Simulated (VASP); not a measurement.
# MoN2 (C2/m) in VASP: further runs

Runs on MoN2. Level: PBE. Tasks: single point.

Program: VASP 6.6.1. These are calculated values, not measurements. Logs are shortened: lines on timing, memory, paths and dates and some standing lists are left out, and cuts for length are marked.

### Step 1. Starting point

The structure is monoclinic, space group C2/m (No. 12). Conventional cell: a = 10.729 Å, b = 3.738 Å, c = 4.185 Å, α = 90.00°, β = 112.27°, γ = 90.00°. Mo (site symmetry m) is surrounded by 4 N at 1.84 to 2.01 Å. N (site symmetry m) has 2 Mo at 1.84 to 2.01 Å as nearest neighbours. N (site symmetry m) is surrounded by 3 Mo at 1.97 to 2.16 Å.

The cell comes from a database or a generator and needn't be the stable form of this composition.

### Step 2. Single point, PBE, spin-orbit coupling, no magnetisation

INCAR

```
SYSTEM = MoN2
PREC = Accurate ; ENCUT = 400
EDIFF = 1E-7 ; ISMEAR = 0
SIGMA = 0.02 ; LREAL = .FALSE.
LASPH = .TRUE. ; NELM = 100
ALGO = Normal ; ISIF = 2
LWAVE = .FALSE. ; LCHARG = .FALSE.
MAGMOM = 0 0 0 0 0 0 0 0 0 0 0 0 0 0 0 0 0 0 ; LORBIT = 11
LSORBIT = .TRUE. ; GGA_COMPAT = .FALSE.
LMAXMIX = 4 ; GGA = PE
NBANDS = 64
```

KPOINTS

```
Automatic mesh
0
G
  5 5 4
  0 0 0
```

POSCAR

```
MoN2
1.0
    5.3647070000     -1.8690040000      0.0000000000
    5.3647070000      1.8690040000      0.0000000000
   -1.5857620000      0.0000000000      3.8732050000
Mo N
2 4
Direct
    0.6168460000      0.6168460000      0.3078430000
    0.3831540000      0.3831540000      0.6921570000
    0.5849950000      0.5849950000      0.8449120000
    0.4150050000      0.4150050000      0.1550880000
    0.8334050000      0.8334050000      0.5565300000
    0.1665950000      0.1665950000      0.4434700000
```

Potentials or basis: VASP PAW PBE potentials, release 64 (Mo_sv, N).

Launch:

```bash
> cat potpaw_PBE.64/Mo_sv/POTCAR potpaw_PBE.64/N/POTCAR > POTCAR
> mpirun -np 1 vasp_ncl > vasp.out
```

OUTCAR:

```text
SYSTEM = MoN2
   PREC = Accurate
   ENCUT = 400
   EDIFF = 1E-7
   ISMEAR = 0
   LREAL = .FALSE.
   LASPH = .TRUE.
   NELM = 100
   ISIF = 2
   LORBIT = 11
   LSORBIT = .TRUE.
   GGA = PE

 Found     33 irreducible k-points:

 Following reciprocal coordinates:
            Coordinates               Weight
  0.000000  0.000000  0.000000      1.000000
  0.200000 -0.000000  0.000000      4.000000
  0.400000 -0.000000  0.000000      4.000000
  0.200000  0.200000  0.000000      2.000000
  0.400000  0.200000  0.000000      4.000000
 -0.400000  0.200000  0.000000      4.000000
   k-points           NKPTS =     33   k-points in BZ     NKDIM =     33   number of bands    NBANDS=     64
   number of dos      NEDOS =    301   number of ions     NIONS =      6
   total plane-waves  NPLWV =  44800
   dimension x,y,z NGX =    40 NGY =   40 NGZ =   28
   dimension x,y,z NGXF=    80 NGYF=   80 NGZF=   56
   ions per type =               2   4
   NGX,Y,Z   is equivalent  to a cutoff of  11.71, 11.71, 11.12 a.u.
   NGXF,Y,Z  is equivalent  to a cutoff of  23.41, 23.41, 22.24 a.u.
 SYSTEM =  MoN2
   PREC   = accura    normal or accurate (medium, high low for compatibility)
   ISTART =      0    job   : 0-new  1-cont  2-samecut
   ICHARG =      2    charge: 1-file 2-atom 10-const
   ISPIN  =      1    spin polarized calculation?
   LNONCOLLINEAR =      T non collinear calculations
   LSORBIT =      T    spin-orbit coupling
   LASPH  =      T    aspherical Exc in radial PAW
   ENCUT  =  400.0 eV  29.40 Ry    5.42 a.u.   9.26  9.26  6.83*2*pi/ulx,y,z
   NELM   =    100;   NELMIN=  2; NELMDL= -5     # of ELM steps
   EDIFF  = 0.1E-06   stopping-criterion for ELM
   LREAL  =      F    real-space projection
   EDIFFG = 0.1E-05   stopping-criterion for IOM
   NSW    =      0    number of steps for IOM
   IBRION =     -1    ionic relax: 0-MD 1-quasi-New 2-CG
   NFREE  =      0    steps in history (QN), initial steepest desc. (CG)
   ISIF   =      2    stress and relaxation
   ISYM   =      2    0-nonsym 1-usesym 2-fastsym
   POTIM  = 0.5000    time-step for ionic-motion
   TEBEG  =    0.0;   TEEND  =   0.0 temperature during run
   PSTRESS=    0.0 pullay stress
   NELECT =      48.0000    total number of electrons
   NUPDOWN=      -1.0000    fix difference up-down
   EMIN   =  10.00;   EMAX   =-10.00  energy-range for DOS
   EFERMI =   0.00;   METHOD = LEGACY
   ISMEAR =     0;   SIGMA  =   0.02  broadening in eV -4-tet -1-fermi 0-gaus
   EFERMI_NEDOS =   21; number of points for ismear=-14 and -15
   IALGO  =     38    algorithm
   IMIX   =      4    mixing-type and parameters
     AMIX     =   0.40;   BMIX     =  1.00
     AMIX_MAG =   1.60;   BMIX_MAG =  1.00
  volume/ion in A,a.u.               =      12.95        87.36
  Fermi-wavevector in a.u.,A,eV,Ry     =   1.394450  2.635129 26.456411  1.944491
  Thomas-Fermi vector in A             =   2.517998
[... 439 lines left out ...]
      6.13023      0.00000      1.19234         0.135501      0.000000     -0.104398
      3.01342      0.00000      2.68087        -0.135501      0.000000      0.104398
      4.93682      0.00000      3.27252        -0.261041      0.000000      0.274944
      4.20683      0.00000      0.60069         0.261041      0.000000     -0.274944
      8.05942      0.00000      2.15555        -0.107675      0.000000      0.233292
      1.08423      0.00000      1.71765         0.107675      0.000000     -0.233292
 -----------------------------------------------------------------------------------
    total drift:                               -0.000000     -0.000000      0.000000

  FREE ENERGIE OF THE ION-ELECTRON SYSTEM (eV)
  ---------------------------------------------------
  free  energy   TOTEN  =       -55.0309678367 eV

  energy  without entropy=      -55.0303634072  energy(sigma->0) =      -55.03066562

 Spin-Orbit-Coupling matrix elements

 Ion:    1  E_soc:     -0.1867496
 l=   1
     0.0000000    -0.0290361    -0.0288534
    -0.0290361     0.0000000    -0.0289371
    -0.0288534    -0.0289371     0.0000000
 l=   2
     0.0000000    -0.0004904     0.0000000    -0.0004644    -0.0018016
    -0.0004904     0.0000000    -0.0013265    -0.0004755    -0.0003756
     0.0000000    -0.0013265     0.0000000    -0.0011973     0.0000000
    -0.0004644    -0.0004755    -0.0011973     0.0000000    -0.0004170
    -0.0018016    -0.0003756     0.0000000    -0.0004170     0.0000000
 l=   3
     0.0000000     0.0000000     0.0000000     0.0000000     0.0000000     0.0000000     0.0000000
     0.0000000     0.0000000     0.0000000     0.0000000     0.0000000     0.0000000     0.0000000
     0.0000000     0.0000000     0.0000000     0.0000000     0.0000000     0.0000000     0.0000000
     0.0000000     0.0000000     0.0000000     0.0000000     0.0000000     0.0000000     0.0000000
[... 89 lines left out ...]
 l=   2
     0.0000000     0.0000000     0.0000000     0.0000000     0.0000000
     0.0000000     0.0000000     0.0000000     0.0000000     0.0000000
     0.0000000     0.0000000     0.0000000     0.0000000     0.0000000
     0.0000000     0.0000000     0.0000000     0.0000000     0.0000000
     0.0000000     0.0000000     0.0000000     0.0000000     0.0000000
 l=   3
     0.0000000     0.0000000     0.0000000     0.0000000     0.0000000     0.0000000     0.0000000
     0.0000000     0.0000000     0.0000000     0.0000000     0.0000000     0.0000000     0.0000000
     0.0000000     0.0000000     0.0000000     0.0000000     0.0000000     0.0000000     0.0000000
     0.0000000     0.0000000     0.0000000     0.0000000     0.0000000     0.0000000     0.0000000
     0.0000000     0.0000000     0.0000000     0.0000000     0.0000000     0.0000000     0.0000000
     0.0000000     0.0000000     0.0000000     0.0000000     0.0000000     0.0000000     0.0000000
     0.0000000     0.0000000     0.0000000     0.0000000     0.0000000     0.0000000     0.0000000

 total charge

# of ion       s       p       d       tot
------------------------------------------
    1        2.379   6.304   3.805  12.488
    2        2.379   6.304   3.805  12.488
    3        1.311   2.347   0.000   3.658
    4        1.311   2.347   0.000   3.658
    5        1.290   2.389   0.000   3.679
    6        1.290   2.389   0.000   3.679
--------------------------------------------------
tot          9.959  22.081   7.610  39.650

 magnetization (x)

# of ion       s       p       d       tot
------------------------------------------
    1        0.000   0.000   0.000   0.000
    2        0.000   0.000   0.000   0.000
    3        0.000   0.000   0.000   0.000
    4        0.000   0.000   0.000   0.000
    5        0.000   0.000   0.000   0.000
    6        0.000   0.000   0.000   0.000
--------------------------------------------------
tot          0.000   0.000   0.000   0.000

 magnetization (y)

# of ion       s       p       d       tot
------------------------------------------
    1        0.000   0.000   0.000   0.000
    2        0.000   0.000   0.000   0.000
    3       -0.000  -0.000   0.000  -0.000
    4       -0.000  -0.000   0.000  -0.000
    5       -0.000  -0.000   0.000  -0.000
    6       -0.000  -0.000   0.000  -0.000
--------------------------------------------------
tot         -0.000  -0.000   0.001   0.001

 magnetization (z)

# of ion       s       p       d       tot
------------------------------------------
    1        0.000   0.000   0.000   0.000
    2        0.000   0.000   0.000   0.000
    3        0.000   0.000   0.000   0.000
    4        0.000   0.000   0.000   0.000
    5        0.000   0.000   0.000   0.000
    6        0.000   0.000   0.000   0.000
--------------------------------------------------
tot          0.000   0.000   0.000   0.000
```

OSZICAR:

```text
N       E                     dE             d eps       ncg     rms          rms(c)
DAV:   1     0.406793108461E+03    0.40679E+03   -0.25019E+04  4512   0.122E+03
DAV:   2    -0.464271608432E+02   -0.45322E+03   -0.42894E+03  5024   0.392E+02
DAV:   3    -0.705935169516E+02   -0.24166E+02   -0.23785E+02  5136   0.891E+01
DAV:   4    -0.710261131128E+02   -0.43260E+00   -0.43144E+00  4984   0.117E+01
DAV:   5    -0.710355775063E+02   -0.94644E-02   -0.94580E-02  4992   0.151E+00    0.630E+01
DAV:   6    -0.609635329339E+02    0.10072E+02   -0.99036E+01  4560   0.593E+01    0.220E+01
DAV:   7    -0.569407783214E+02    0.40228E+01   -0.39059E+01  4456   0.410E+01    0.182E+01
DAV:   8    -0.550608884616E+02    0.18799E+01   -0.35623E+00  4720   0.141E+01    0.343E+00
DAV:   9    -0.550356566728E+02    0.25232E-01   -0.40824E-01  5456   0.350E+00    0.203E+00
DAV:  10    -0.550323934858E+02    0.32632E-02   -0.31147E-02  4776   0.107E+00    0.877E-01
DAV:  11    -0.550311975073E+02    0.11960E-02   -0.39398E-03  4912   0.464E-01    0.267E-01
DAV:  12    -0.550309371146E+02    0.26039E-03   -0.23042E-03  4936   0.283E-01    0.931E-02
DAV:  13    -0.550309451765E+02   -0.80619E-05   -0.25366E-04  4768   0.118E-01    0.383E-02
DAV:  14    -0.550309639448E+02   -0.18768E-04   -0.43883E-05  4856   0.419E-02    0.130E-02
DAV:  15    -0.550309688601E+02   -0.49153E-05   -0.11628E-05  5112   0.221E-02    0.112E-02
DAV:  16    -0.550309677606E+02    0.10995E-05   -0.21776E-06  4792   0.111E-02    0.261E-03
DAV:  17    -0.550309678367E+02   -0.76046E-07   -0.64799E-07  4936   0.477E-03
   1 F= -.55030968E+02 E0= -.55030666E+02  d E =-.604429E-03  mag=     0.0000     0.0007     0.0000
```

stdout:

```text
POSCAR found type information on POSCAR MoN
 POSCAR found :  2 types and       6 ions
 scaLAPACK will be used
 LDA part: xc-table for (Slater+PW92), standard interpolation
 POSCAR, INCAR and KPOINTS ok, starting setup
 FFT: planning ... GRIDC
 FFT: planning ... GRID_SOFT
 FFT: planning ... GRID
 WAVECAR not read
 entering main loop
```

Wall time 4.5 min (1 thread of Intel Xeon 6975P-C (Granite Rapids), shared host); peak memory 0.45 GiB.

The run converged, but some of its settings lie outside the range that counts as converged, so its numbers aren't taken as properties of the crystal.

What came out:

| Item | Value |
| --- | --- |
| Free energy | -55.0310 eV |
| Largest force | 0.379 eV/Å |
| Valence electrons inside the program's atomic spheres | Mo 12.49; N 3.66, 3.68 |

Caveat: the k mesh is coarse (spacing up to 0.41 Å⁻¹), so the values aren't converged; the cutoff is under 1.25 times the usual one of these potentials, so pressure, stress and relaxed cells hold a basis-set (Pulay) error.

### Step 3. Single point, PBE, spin-orbit coupling, no magnetisation

INCAR: that of step 2 with these lines changed.

```diff
@@ -1,3 +1,3 @@
 SYSTEM = MoN2
-PREC = Accurate ; ENCUT = 400
+PREC = Accurate ; ENCUT = 600
 EDIFF = 1E-7 ; ISMEAR = 0
```

KPOINTS

```
Automatic mesh
0
G
  4 4 4
  0 0 0
```

POSCAR is that of step 2.

Potentials or basis: VASP PAW PBE potentials, release 64 (Mo_sv, N).

Launch:

```bash
> cat potpaw_PBE.64/Mo_sv/POTCAR potpaw_PBE.64/N/POTCAR > POTCAR
> mpirun -np 1 vasp_ncl > vasp.out
```

Wall time 5.6 min (1 thread of Intel Xeon 6975P-C (Granite Rapids), shared host); peak memory 0.7 GiB.

The run converged, but some of its settings lie outside the range that counts as converged, so its numbers aren't taken as properties of the crystal.

What came out:

```
Free energy                                           : -55.0004 eV
Pressure                                              : -3.8 GPa
Largest force                                         : 0.391 eV/Å
Valence electrons inside the program's atomic spheres : Mo 12.49; N 3.68, 3.70
```

Caveat: the k mesh is coarse (spacing up to 0.45 Å⁻¹), so the values aren't converged.

### Step 4. Single point, PBE, spin-orbit coupling, no magnetisation

INCAR: that of step 3 with these lines changed.

```diff
@@ -1,3 +1,3 @@
 SYSTEM = MoN2
-PREC = Accurate ; ENCUT = 600
+PREC = Accurate ; ENCUT = 350
 EDIFF = 1E-7 ; ISMEAR = 0
```

KPOINTS

```
Automatic mesh
0
G
  6 6 5
  0 0 0
```

POSCAR is that of step 3.

Launch:

```bash
> cat potpaw_PBE.64/Mo_sv/POTCAR potpaw_PBE.64/N/POTCAR > POTCAR
> mpirun -np 1 vasp_ncl > vasp.out
```

Wall time 4.1 min (1 thread of Intel Xeon 6975P-C (Granite Rapids), shared host); peak memory 0.44 GiB.

The run converged, but a check on its numbers failed (symmetry, net force, bounds or a known fault of this set-up), so they aren't taken as properties of the crystal.

Caveat: the cutoff lies under the usual one of these potentials, so the numbers hold a large basis-set error.

### Step 5. Single point, PBE, spin-orbit coupling, no magnetisation

INCAR: that of step 4 with these lines changed.

```diff
@@ -1,3 +1,3 @@
 SYSTEM = MoN2
-PREC = Accurate ; ENCUT = 350
+PREC = Accurate ; ENCUT = 600
 EDIFF = 1E-7 ; ISMEAR = 0
```

KPOINTS

```
Automatic mesh
0
G
  5 5 4
  0 0 0
```

POSCAR is that of step 4.

Launch:

```bash
> cat potpaw_PBE.64/Mo_sv/POTCAR potpaw_PBE.64/N/POTCAR > POTCAR
> mpirun -np 1 vasp_ncl > vasp.out
```

Wall time 7.3 min (1 thread of Intel Xeon 6975P-C (Granite Rapids), shared host); peak memory 0.73 GiB.

These settings aren't checked as converged: the numbers below hold their error.

What came out:

| Quantity | Value |
| --- | --- |
| Free energy | -55.0383 eV |
| Pressure | -4.0 GPa |
| Largest force | 0.406 eV/Å |
| Valence electrons inside the program's atomic spheres | Mo 12.49; N 3.68, 3.70 |

Caveat: the k mesh is coarse (spacing up to 0.41 Å⁻¹), so the values aren't converged.
